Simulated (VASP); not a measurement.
## Co3Sn2S2: structure and properties in VASP

What structure and properties does PBEsol + U give Co3Sn2S2, and how near are they to the measured ones? The steps: full relaxation (PBEsol + U), second relaxation, density, ELF and potential (PBEsol + U), bands along the symmetry lines (PBEsol + U), total and projected DOS (PBEsol + U) and zone-centre phonons (PBEsol + U). The start is a cell from a database of measured crystal structures.

Method: PBEsol, DFT+U (Co d 5 eV), spin-polarised from a ferromagnetic start; plane waves and PAW (Co, Sn_d, S), in VASP 6.6.1.

**Measured values to reproduce.**

For Co3Sn2S2, rhombohedral shandite-type (polycrystalline, solid-state reaction, 10 K), “Unusual exchange couplings and intermediate temperature Weyl state in Co3Sn2S2” (2021, arxiv:2102.07050) gives, by neutron powder diffraction, Rietveld: lattice constant a (a, hexagonal setting) 5.359 ± 0.003 Å; lattice constant c (c, hexagonal setting) 13.115 ± 0.002 Å.

For Co3Sn2S2, rhombohedral shandite (co-aligned flux-grown single crystals, 8 K), “Spin Excitations and Spin Wave Gap in the Ferromagnetic Weyl Semimetal Co3Sn2S2” (2020, arxiv:2006.07339) gives, by elastic neutron scattering, (1,0,1) Bragg peak: moment of Co (ordered moment per Co atom) 0.28 ± 0.02 μB [estimated from magnetic-to-nuclear intensity ratio of a single Bragg peak; filter leakage …].

Report form: the programs' logs are mostly left out.

### 1. Set-up

Before any relaxation, the start is as follows. Symmetry: R-3m, No. 166, trigonal system. Conventional cell: a = 5.357 Å, b = 5.357 Å, c = 13.127 Å, α = 90.00°, β = 90.00°, γ = 120.00°. Co has 2 S at 2.17 Å nearest. Nearest to Sn lie 6 Co at 2.68 Å and 2 S at 2.85 Å. Nearest to Sn lie 6 Co at 2.68 Å and 6 S at 3.16 Å. Nearest to S lie 3 Co at 2.17 Å and 4 Sn at 2.85 to 3.16 Å. Farther neighbours and most contacts between anions are not listed.

Coordinates:

```cif
data_structure
_symmetry_space_group_name_H-M 'P 1'
_symmetry_Int_Tables_number 1
_cell_length_a 5.3586
_cell_length_b 5.3586
_cell_length_c 5.3586
_cell_angle_alpha 59.985
_cell_angle_beta 59.985
_cell_angle_gamma 59.985
_cell_volume 108.77
loop_
_atom_site_label
_atom_site_type_symbol
_atom_site_fract_x
_atom_site_fract_y
_atom_site_fract_z
_atom_site_occupancy
Co1 Co 0.00000 0.00000 0.50000 1
Co2 Co 0.50000 0.00000 0.00000 1
Co3 Co 0.00000 0.50000 0.00000 1
Sn4 Sn 0.50000 0.50000 0.50000 1
Sn5 Sn 0.00000 0.00000 0.00000 1
S6 S 0.28300 0.28300 0.28300 1
S7 S 0.71700 0.71700 0.71700 1
```

### 2. Full relaxation (PBEsol + U)

The start need not lie at this functional's minimum. ISIF = 3 frees volume, shape and positions, and EDIFFG sets the threshold on forces and stress at which the search stops. PBEsol restores the gradient expansion of exchange and is tuned for the cells of solids. A Hubbard U penalises fractional filling of the localised shell, which semilocal functionals favour.

The input, INCAR:

```
SYSTEM = Co3Sn2S2
PREC = Accurate
ENCUT = 400
EDIFF = 1E-06
NELM = 100
ISMEAR = 0
SIGMA = 0.05
LREAL = .FALSE.
ALGO = Normal
GGA = PS
NBANDS = 45
ISPIN = 2
MAGMOM = 2 2 2 0 0 0 0
LDAU = .TRUE.
LDAUTYPE = 2
LDAUL = 2 -1 -1
LDAUU = 5 0 0
LDAUJ = 0 0 0
LDAUPRINT = 1
LASPH = .TRUE.
LMAXMIX = 4
LORBIT = 11
LWAVE = .FALSE.
LCHARG = .FALSE.
KPAR = 4
IBRION = 2
NSW = 60
ISIF = 3
EDIFFG = -0.01
```

The input, POSCAR:

```
Co3Sn2S2
1.0
    2.6786950000      1.5465452793      4.3758000000
   -2.6786950000      1.5465452793      4.3758000000
    0.0000000000     -3.0930905587      4.3758000000
Co Sn S
3 2 2
Direct
    0.0000000000      0.0000000000      0.5000000000
    0.5000000000      0.0000000000      0.0000000000
    0.0000000000      0.5000000000      0.0000000000
    0.5000000000      0.5000000000      0.5000000000
    0.0000000000      0.0000000000      0.0000000000
    0.2830000000      0.2830000000      0.2830000000
    0.7170000000      0.7170000000      0.7170000000
```

The input, KPOINTS:

```
Automatic mesh
0
Gamma
6 6 6
0 0 0
```

The projector-augmented-wave data sets are Co, Sn_d and S (PBE family, release 64).

Run with:

```bash
$ mpirun -np 4 vasp_std
```

The job ended after 5.2 min (4 MPI ranks of AMD EPYC 9R14 (Zen 4), shared host; peak memory 1.3 GiB; 20 min of CPU time).

The magnetic state follows from one typed start and may not be the lowest. The PAW data sets were made with PBE, which is usual practice but a small mismatch for other functionals. The run keeps the 12 symmetry operations of its start, so it cannot find a distortion of lower symmetry.

Step by step:

```
step  energy less that of the first step (eV)  largest force (eV/Å)  pressure (GPa)  volume (Å³)
   1                                   0.0000                0.3908            1.75       108.77
   2                                  -0.0178                0.0448           -0.68       111.46
   3                                  -0.0186                0.1014           -0.27       110.95
   4                                  -0.0186                0.0959           -0.32       110.99
   5                                  -0.0201                0.0458           -0.12       110.66
   6                                  -0.0204                0.0033            0.05       110.37
```

```
conventional cell, symmetrised  before   after  change
                         a (Å)   5.357   5.366  +0.2 %
                         b (Å)   5.357   5.366  +0.2 %
                         c (Å)  13.127  13.279  +1.2 %
              volume (Å³/atom)   15.54   15.77  +1.5 %
```

The atoms that moved most (Å, as changes of fractional coordinates times the final cell):

```
atom     dx     dy      dz  length
  S6  0.000  0.000   0.026   0.026
  S7  0.000  0.000  -0.026   0.026
```

The relaxed structure:

```xyz
7
Lattice="2.6829 1.5490 4.4263 -2.6829 1.5490 4.4263 0.0000 -3.0979 4.4263" Properties=species:S:1:pos:R:3 pbc="T T T"
Co    0.0000   -1.5490    2.2132
Co    1.3414    0.7745    2.2132
Co   -1.3414    0.7745    2.2132
Sn    0.0000    0.0000    6.6395
Sn    0.0000    0.0000    0.0000
S     0.0000    0.0000    3.7840
S     0.0000    0.0000    9.4950
```

This step gave:

- electrons: 67
- bands: 45
- irreducible k points: 32
- symmetry operations: 12
- free energy (TOTEN): -32.17 eV
- energy at zero smearing: -32.17 eV
- Fermi energy: 9.019 eV
- pressure: 0.04967 GPa
- moment of the cell, from the last line of the log: 3.235 μB
- metallic: yes
- SCF cycles over all ionic steps: 72

Spin moment in the PAW sphere by atom:

```
atom  spin moment in the PAW sphere (μB)
 Co1                                1.35
 Co2                                1.35
 Co3                                1.35
 Sn4                               -0.23
 Sn5                               -0.05
  S6                               -0.11
  S7                               -0.11
```

It ends with a largest force of 0.003 eV/Å and a pressure of 0.05 GPa. The volume lies +1.5 % from that of the database's start.

### 3. Second relaxation

A relaxation keeps the plane waves of the cell it began with, so it is repeated from the new cell, on a basis made for it.

INCAR is that of step 2.

The input, POSCAR:

```
Co3Sn2S2
1.0
    2.6828955188      1.5489704499      4.4263216630
   -2.6828955188      1.5489704499      4.4263216630
    0.0000000000     -3.0979409000      4.4263216630
Co Sn S
3 2 2
Direct
    0.0000000000      0.0000000000      0.5000000000
    0.5000000000      0.0000000000      0.0000000000
    0.0000000000      0.5000000000      0.0000000000
    0.5000000000      0.5000000000      0.5000000000
    0.0000000000      0.0000000000      0.0000000000
    0.2849590676      0.2849590676      0.2849590676
    0.7150409324      0.7150409324      0.7150409324
```

KPOINTS is that of step 2.

Run with:

```bash
$ mpirun -np 4 vasp_std
```

Run time: 2 min. Hardware: 4 MPI ranks; peak memory 1.3 GiB; 7.8 min of CPU time.

Little changed from the start: no atom moved by 0.005 Å and no cell edge by 0.1 %.

Numbers from this step:

```
free energy (TOTEN)                               : -32.18 eV
Fermi energy                                      : 8.998 eV
pressure                                          : -0.01962 GPa
moment of the cell, from the last line of the log : 3.244 μB
SCF cycles over all ionic steps                   : 34
```

It ends with a largest force of 0.003 eV/Å and a pressure of -0.02 GPa. The volume moved by only 0.14 %, so the volume is settled.

### 4. Density, ELF and potential (PBEsol + U)

A single point on the relaxed cell gives a clean self-consistent state, with density, ELF and potential written out.

INCAR, as its differences from that of step 3:

```diff
@@ -23,7 +23,5 @@
 LWAVE = .FALSE.
-LCHARG = .FALSE.
-KPAR = 4
-IBRION = 2
-NSW = 60
-ISIF = 3
-EDIFFG = -0.01
+LCHARG = .TRUE.
+ISIF = 2
+LELF = .TRUE.
+LVHAR = .TRUE.
```

The input, POSCAR:

```
Co3Sn2S2
1.0
    2.6843312658      1.5497993788      4.4276319634
   -2.6843312658      1.5497993788      4.4276319634
    0.0000000000     -3.0995987578      4.4276319634
Co Sn S
3 2 2
Direct
    0.0000000000      0.0000000000      0.5000000000
    0.5000000000      0.0000000000      0.0000000000
    0.0000000000      0.5000000000      0.0000000000
    0.5000000000      0.5000000000      0.5000000000
    0.0000000000      0.0000000000      0.0000000000
    0.2849745796      0.2849745796      0.2849745796
    0.7150254204      0.7150254204      0.7150254204
```

KPOINTS is that of step 3.

Run with:

```bash
$ mpirun -np 4 vasp_std
```

Run time: 95 s. Hardware: 4 MPI ranks; peak memory 0.69 GiB.

With spin, VASP writes an ELF for each channel.

This step gave:

| Quantity | Value |
| --- | --- |
| electronic steps | 25 |
| bands | 48 |
| pressure | -0.02162 GPa |
| moment of the cell, from the last line of the log | 3.245 μB |

Valence electrons inside each PAW sphere by angular momentum. Sphere charges, by row:

```
atom  s (e)  p (e)  d (e)  tot (e)
 Co1  0.397  0.492  7.564    8.454
 Co2  0.397  0.492  7.564    8.454
 Co3  0.397  0.492  7.564    8.454
 Sn4  1.214   1.08  10.01    12.31
 Sn5  1.228  0.953  10.02     12.2
  S6  1.331  2.346      0    3.676
  S7  1.331  2.346      0    3.676
```

Spin density in the ac plane of the conventional cell at fractional y = 0.000, with atoms of Co and Sn and S within 0.2 Å of it.

Values in e/Å³, 24 rows by 15 columns, each cell a mean:
```
0.0 0.0 0.0 0.0 0.0 0.0 0.0 0.0 0.0 0.0 0.0 0.0 0.0 0.0 0.0
0.0 0.0 0.0 0.0 0.0 0.0 0.0 0.0 0.0 0.0 0.0 0.0 0.0 0.0 0.0
0.0 0.0 0.0 0.0 0.0 0.0 0.0 0.0 0.0 0.0 0.0 0.0 0.0 0.0 0.0
0.0 0.0 0.0 0.1 0.2 0.1 0.0 0.0 0.0 0.0 0.1 0.1 0.0 0.0 0.0
0.0 0.0 0.0 0.0 0.1 0.1 0.0 0.0 0.0 0.0 0.1 0.1 0.0 0.0 0.0
0.0 0.0 0.0 0.0 0.0 0.0 0.0 0.0 0.0 0.0 0.0 0.0 0.0 0.0 0.0
0.0 0.0 0.0 0.0 0.0 0.0 0.0 0.0 0.0 0.0 0.0 0.0 0.0 0.0 0.0
0.0 0.0 0.0 0.0 0.0 0.0 0.0 0.0 0.0 0.0 0.0 0.0 0.0 0.0 0.0
0.0 0.0 0.0 0.0 0.0 0.0 0.0 0.0 0.0 0.0 0.0 0.0 0.0 0.0 0.0
0.0 0.0 0.0 0.0 0.0 0.0 0.0 0.0 0.0 0.0 0.0 0.0 0.0 0.0 0.0
0.0 0.0 0.0 0.0 0.0 0.0 0.1 0.3 0.1 0.0 0.0 0.0 0.0 0.0 0.0
0.0 0.0 0.0 0.0 0.0 0.3 0.9 1.5 1.2 0.5 0.1 0.0 0.0 0.0 0.0
0.0 0.0 0.0 0.0 0.0 0.2 0.5 1.1 0.8 0.3 0.1 0.0 0.0 0.0 0.0
0.0 0.0 0.0 0.0 0.0 0.0 0.0 0.1 0.1 0.0 0.0 0.0 0.0 0.0 0.0
0.0 0.0 0.0 0.0 0.0 0.0 0.0 0.0 0.0 0.0 0.0 0.0 0.0 0.0 0.0
0.0 0.0 0.0 0.0 0.0 0.0 0.0 0.0 0.0 0.0 0.0 0.0 0.0 0.0 0.0
0.0 0.0 0.0 0.0 0.0 0.0 0.0 0.0 0.0 0.0 0.0 0.0 0.0 0.0 0.0
0.0 0.0 0.0 0.0 0.0 0.0 0.0 0.0 0.0 0.0 0.0 0.0 0.0 0.0 0.0
0.0 0.0 0.0 0.0 0.0 0.0 0.0 0.0 0.0 0.0 0.0 0.0 0.0 0.0 0.0
0.0 0.0 0.0 0.0 0.2 0.1 0.0 0.0 0.0 0.0 0.2 0.1 0.0 0.0 0.0
0.0 0.0 0.0 0.1 0.1 0.1 0.0 0.0 0.0 0.0 0.1 0.1 0.0 0.0 0.0
0.0 0.0 0.0 0.0 0.0 0.0 0.0 0.0 0.0 0.0 0.0 0.0 0.0 0.0 0.0
0.0 0.0 0.0 0.0 0.0 0.0 0.0 0.0 0.0 0.0 0.0 0.0 0.0 0.0 0.0
0.0 0.0 0.0 0.0 0.0 0.0 0.0 0.0 0.0 0.0 0.0 0.0 0.0 0.0 0.0
```
Columns run along a (5.4 Å), rows up along c (13.3 Å), edges of the conventional cell, whose origin can differ from the input's. Atoms in or near the plane, at fractional coordinates: Co at (0.50, 0.50), Sn at (0.00, 0.50), Sn at (0.00, 0.00), S at (0.00, 0.28), S at (0.00, 0.72).

Electrostatic potential energy in the ac plane of the conventional cell at fractional y = 0.000, with atoms of Co and Sn and S within 0.2 Å of it. With pseudopotentials it is smooth inside the atoms' cores, unlike the true potential.

Ten even steps from '0' (-90 eV) to '9' (3 eV), each cell a mean:
```
026999999999840
679999999999987
999999999999999
999889999988899
999889999988899
579999999999985
027999999999940
248999999999963
899999999999999
999999999999999
468999877999975
015998301699730
026998513799841
679999988999987
999999999999999
789999999999997
038999999999951
037999999999951
789999999999987
999889999988899
999889999988899
999999999999999
468999999999975
015999999999730
```
Columns run along a (5.4 Å; values clipped at the 3rd and 97th percentile), rows up along c (13.3 Å), edges of the conventional cell, whose origin can differ from the input's. Atoms in or near the plane, at fractional coordinates: Co at (0.50, 0.50), Sn at (0.00, 0.50), Sn at (0.00, 0.00), S at (0.00, 0.28), S at (0.00, 0.72).

Valence density in the ac plane of the conventional cell at fractional y = 0.000, with atoms of Co and Sn and S within 0.2 Å of it. It is the smooth field of the valence electrons, not physical close to the nuclei.

Values in units of 1e0 e/Å³, 24 rows by 15 columns, each cell a mean:
```
7.3 4.0 1.0 0.2 0.1 0.1 0.1 0.1 0.1 0.1 0.1 0.2 0.5 2.2 6.1
1.1 0.7 0.3 0.2 0.1 0.1 0.1 0.1 0.1 0.1 0.1 0.2 0.3 0.5 0.9
0.3 0.3 0.3 0.3 0.3 0.2 0.2 0.2 0.2 0.2 0.3 0.3 0.3 0.3 0.3
0.2 0.3 0.4 0.8 0.7 0.4 0.3 0.2 0.2 0.3 0.5 0.8 0.6 0.3 0.2
0.4 0.4 0.5 0.7 0.6 0.3 0.2 0.2 0.2 0.3 0.4 0.7 0.6 0.4 0.4
1.0 0.9 0.6 0.4 0.2 0.2 0.1 0.1 0.1 0.2 0.2 0.3 0.5 0.8 1.0
0.2 1.0 0.8 0.3 0.1 0.1 0.1 0.1 0.1 0.1 0.1 0.2 0.6 1.0 0.6
0.9 1.0 0.6 0.2 0.1 0.1 0.1 0.1 0.1 0.1 0.1 0.2 0.4 0.9 1.0
0.6 0.4 0.2 0.1 0.1 0.1 0.1 0.2 0.2 0.1 0.1 0.1 0.2 0.3 0.5
0.3 0.2 0.1 0.1 0.1 0.1 0.2 0.3 0.2 0.2 0.1 0.1 0.1 0.2 0.3
2.2 1.2 0.4 0.2 0.2 0.3 0.9 1.6 1.3 0.5 0.2 0.2 0.3 0.7 1.8
9.6 5.1 1.3 0.4 0.3 0.7 3.8 7.4 5.8 1.8 0.4 0.3 0.6 2.9 7.9
7.4 3.9 1.0 0.3 0.3 0.6 2.9 5.6 4.4 1.4 0.3 0.3 0.5 2.2 6.1
1.0 0.6 0.3 0.2 0.1 0.2 0.5 0.7 0.6 0.3 0.2 0.1 0.2 0.4 0.9
0.3 0.2 0.1 0.1 0.1 0.1 0.2 0.2 0.2 0.1 0.1 0.1 0.1 0.2 0.3
0.8 0.6 0.3 0.1 0.1 0.1 0.1 0.1 0.1 0.1 0.1 0.1 0.2 0.5 0.8
0.6 1.0 0.7 0.3 0.1 0.1 0.1 0.1 0.1 0.1 0.1 0.2 0.5 1.0 0.8
0.5 1.0 0.8 0.3 0.2 0.1 0.1 0.1 0.1 0.1 0.1 0.2 0.5 1.0 0.8
0.8 0.7 0.5 0.4 0.3 0.2 0.2 0.2 0.2 0.2 0.3 0.3 0.4 0.6 0.8
0.3 0.3 0.5 0.8 0.7 0.4 0.3 0.2 0.2 0.3 0.5 0.8 0.6 0.4 0.3
0.2 0.2 0.4 0.6 0.6 0.3 0.2 0.2 0.2 0.3 0.4 0.6 0.5 0.3 0.2
0.3 0.3 0.3 0.2 0.2 0.2 0.1 0.1 0.1 0.2 0.2 0.2 0.2 0.3 0.3
2.2 1.2 0.4 0.2 0.1 0.1 0.1 0.1 0.1 0.1 0.1 0.2 0.3 0.8 1.8
9.6 5.2 1.2 0.3 0.1 0.1 0.1 0.1 0.1 0.1 0.1 0.2 0.5 2.9 7.9
```
Columns run along a (5.4 Å), rows up along c (13.3 Å), edges of the conventional cell, whose origin can differ from the input's. Atoms in or near the plane, at fractional coordinates: Co at (0.50, 0.50), Sn at (0.00, 0.50), Sn at (0.00, 0.00), S at (0.00, 0.28), S at (0.00, 0.72).

In this run the pressure is -0.02 GPa, small enough to go on.

### 5. Bands along the symmetry lines (PBEsol + U)

The mesh alone shows little of the dispersion and can miss band extrema, so KPOINTS_OPT adds a path through the symmetry points after the self-consistent cycle.

INCAR, as its differences from that of step 4:

```diff
@@ -10,5 +10,5 @@
 GGA = PS
-NBANDS = 45
+NBANDS = 56
 ISPIN = 2
-MAGMOM = 2 2 2 0 0 0 0
+MAGMOM = 1.355 1.355 1.355 -0.23 -0.053 -0.107 -0.107
 LDAU = .TRUE.
@@ -23,5 +23,3 @@
 LWAVE = .FALSE.
-LCHARG = .TRUE.
-ISIF = 2
-LELF = .TRUE.
-LVHAR = .TRUE.
+LCHARG = .FALSE.
+KPAR = 4
```

POSCAR is that of step 4.

KPOINTS is that of step 4.

The input, KPOINTS_OPT:

```
Line mode
12
Line-mode
Reciprocal
  0.00000000   0.00000000   0.00000000 GAMMA
  0.50000000   0.00000000   0.00000000 L

  0.50000000   0.00000000   0.00000000 L
  0.50000000   0.24834685  -0.24834685 B1

  0.75165315   0.50000000   0.24834685 B
  0.50000000   0.50000000   0.50000000 Z

  0.50000000   0.50000000   0.50000000 Z
  0.00000000   0.00000000   0.00000000 GAMMA

  0.00000000   0.00000000   0.00000000 GAMMA
  0.37417342   0.00000000  -0.37417342 X

  0.62582658   0.37417342   0.00000000 Q
  0.50000000   0.50000000   0.00000000 F

  0.50000000   0.50000000   0.00000000 F
  0.62582658   0.62582658   0.24834685 P1

  0.62582658   0.62582658   0.24834685 P1
  0.50000000   0.50000000   0.50000000 Z

  0.50000000   0.00000000   0.00000000 L
  0.75165315   0.37417342   0.37417342 P
```

Run with:

```bash
$ mpirun -np 4 vasp_std
```

Wall time 4.1 min (4 MPI ranks); peak memory 1.9 GiB; 16 min of CPU time.

Spin-orbit coupling is off here; with elements this heavy it splits and shifts levels by tenths of an eV or more.

Numbers from this step:

| Quantity | Value |
| --- | --- |
| electronic steps | 28 |
| bands | 56 |
| pressure | -0.01774 GPa |

Spin up. The electronic bands at the labelled points (eV, zero at the Fermi level; # counts the bands kept):

```
          point    #20    #21    #22    #23    #24    #25    #26   #27
              Γ  -2.09  -2.09  -1.70  -1.36  -1.03  -1.03  -0.02  3.77
0.45 of the way  -2.09  -1.88  -1.19  -1.09  -0.41   0.37   1.08  2.69
              L  -1.87  -1.08  -0.96  -0.22  -0.03   1.17   2.00  2.20
0.55 of the way  -1.91  -1.21  -0.94  -0.78   1.02   1.88   1.88  2.77
             B1  -1.92  -1.74  -0.74  -0.64   1.44   2.02   2.62  2.93
      jump to B  -1.92  -1.74  -0.74  -0.64   1.44   2.02   2.62  2.93
0.45 of the way  -1.91  -1.64  -0.80  -0.68   0.87   2.17   2.22  3.17
              Z  -1.70  -0.92  -0.92   0.12   0.12   0.69   3.04  3.32
0.55 of the way  -1.71  -1.71  -1.70  -0.38  -0.37  -0.37   1.59  3.22
              Γ  -2.09  -2.09  -1.70  -1.36  -1.03  -1.03  -0.02  3.77
0.45 of the way  -2.02  -1.90  -0.98  -0.69   0.20   0.48   1.43  1.93
              X  -1.88  -1.40  -1.34  -0.30   1.37   1.67   2.15  3.58
      jump to Q  -1.88  -1.40  -1.34  -0.30   1.37   1.67   2.15  3.58
0.55 of the way  -1.62  -1.55  -1.25   0.10   0.91   2.09   2.18  3.41
              F  -1.64  -1.41  -1.32   0.28   0.70   2.10   2.23  3.28
0.55 of the way  -1.83  -1.38  -1.22   0.11   1.09   1.89   2.28  3.13
             P1  -1.98  -1.55  -1.03  -0.16   1.34   1.70   2.11  3.13
0.55 of the way  -1.84  -1.25  -0.96  -0.58   0.46   1.98   2.50  3.12
              Z  -1.70  -0.92  -0.92   0.12   0.12   0.69   3.04  3.32
      jump to L  -1.87  -1.08  -0.96  -0.22  -0.03   1.17   2.00  2.20
0.45 of the way  -1.70  -1.49  -0.93  -0.70   0.91   1.01   2.37  2.46
              P  -1.98  -1.55  -1.03  -0.16   1.34   1.70   2.11  3.13
```

Of the projections kept (Co, Sn, S), the largest for each band there; the rest of the weight can lie on other orbitals:

```
point      #20      #21      #22      #23      #24      #25      #26      #27
    Γ  Sn 0.56  Sn 0.56  Co 1.00  Co 0.70  Co 0.80  Co 0.80  Co 0.75  Sn 0.64
    L  Co 0.86  Co 0.50  Co 0.86  Co 0.47  Sn 0.42  Co 0.43  Sn 0.51  Sn 0.45
   B1  Co 0.75  Co 0.66  Co 0.56  Co 0.61  Co 0.44  Co 0.52  Sn 0.52  Sn 0.37
    B  Co 0.75  Co 0.66  Co 0.56  Co 0.61  Co 0.44  Co 0.52  Sn 0.52  Sn 0.37
    Z  Co 1.00  Co 0.82  Co 0.82  Sn 0.49  Sn 0.49  Co 0.48  Sn 0.68  Co 0.52
    Γ  Sn 0.56  Sn 0.56  Co 1.00  Co 0.70  Co 0.80  Co 0.80  Co 0.75  Sn 0.64
```

Spin down. The electronic bands at the labelled points (eV, zero at the Fermi level; # counts the bands kept):

```
          point    #17    #18    #19    #20   #21   #22   #23   #24
              Γ  -1.22  -1.22  -0.78  -0.61  1.54  1.78  1.78  2.65
0.45 of the way  -1.28  -1.20  -0.71  -0.39  1.75  1.83  1.87  2.12
              L  -1.36  -1.08  -0.71  -0.12  1.25  2.09  2.12  2.26
0.55 of the way  -1.26  -0.81  -0.58  -0.32  1.49  1.82  2.60  2.73
             B1  -1.25  -0.62  -0.37  -0.26  1.74  1.78  2.48  2.62
      jump to B  -1.25  -0.62  -0.37  -0.26  1.74  1.78  2.48  2.62
0.45 of the way  -1.07  -0.85  -0.32   0.03  1.63  1.85  2.49  2.51
              Z  -0.97  -0.61  -0.06  -0.06  1.74  1.74  2.31  2.31
0.55 of the way  -1.08  -1.08  -0.94  -0.61  1.93  1.93  2.60  2.61
              Γ  -1.22  -1.22  -0.78  -0.61  1.54  1.78  1.78  2.65
0.45 of the way  -1.20  -1.19  -0.77  -0.26  1.51  1.89  1.91  2.26
              X  -0.99  -0.96  -0.44  -0.37  1.70  2.10  2.21  2.62
      jump to Q  -0.99  -0.96  -0.44  -0.37  1.70  2.10  2.21  2.62
0.55 of the way  -0.94  -0.93  -0.45  -0.13  1.80  1.95  2.10  2.49
              F  -0.95  -0.95  -0.47   0.02  1.65  2.09  2.11  2.34
0.55 of the way  -1.16  -0.72  -0.47   0.06  1.55  2.10  2.30  2.37
             P1  -1.25  -0.73  -0.45   0.07  1.53  2.03  2.30  2.61
0.55 of the way  -0.93  -0.91  -0.26   0.06  1.66  1.84  2.29  2.49
              Z  -0.97  -0.61  -0.06  -0.06  1.74  1.74  2.31  2.31
      jump to L  -1.36  -1.08  -0.71  -0.12  1.25  2.09  2.12  2.26
0.45 of the way  -1.25  -1.13  -0.74  -0.08  1.44  2.06  2.26  2.50
              P  -1.25  -0.73  -0.45   0.07  1.53  2.03  2.30  2.61
```

Of the projections kept (Co, Sn, S), the largest for each band there; the rest of the weight can lie on other orbitals:

```
point      #17      #18      #19      #20      #21      #22      #23      #24
    Γ  Co 0.95  Co 0.95  Co 0.81  Co 1.00  Co 0.82  Co 0.96  Co 0.96  Co 0.97
    L  Co 0.92  Co 0.81  Co 0.56  Co 0.85  Co 0.60  Co 0.76  Sn 0.48  Co 0.90
   B1  Co 0.80  Co 0.70  Co 0.73  Co 0.78  Co 0.60  Co 0.81  Co 0.75  Co 0.95
    B  Co 0.80  Co 0.70  Co 0.73  Co 0.78  Co 0.60  Co 0.81  Co 0.75  Co 0.95
    Z  Co 0.75  Co 1.00  Sn 0.50  Sn 0.50  Co 0.88  Co 0.88  Co 0.91  Co 0.91
    Γ  Co 0.95  Co 0.95  Co 0.81  Co 1.00  Co 0.82  Co 0.96  Co 0.96  Co 0.97
```

There is no gap at this level.

[end of part 1 of 2]

[Lines on the potential files, build, host, timing and source positions are cut from VASP's logs without a mark.]

[Logs are printed without paths, hosts, clocks, repeated set-up lines and the standing remarks that a program may print on its own settings, such as how far it seeks lower states.]

[Hosts, paths, dates, database ids (printed as entryN), source tags and the programs' standing remarks are cut or masked in the printed files.]

[A measured line is paired with the nearest computed mode of its activity, which favours agreement.]

[In band tables of VASP the shares of atoms and orbitals are scaled to a sum of 1 inside the atoms' spheres.]
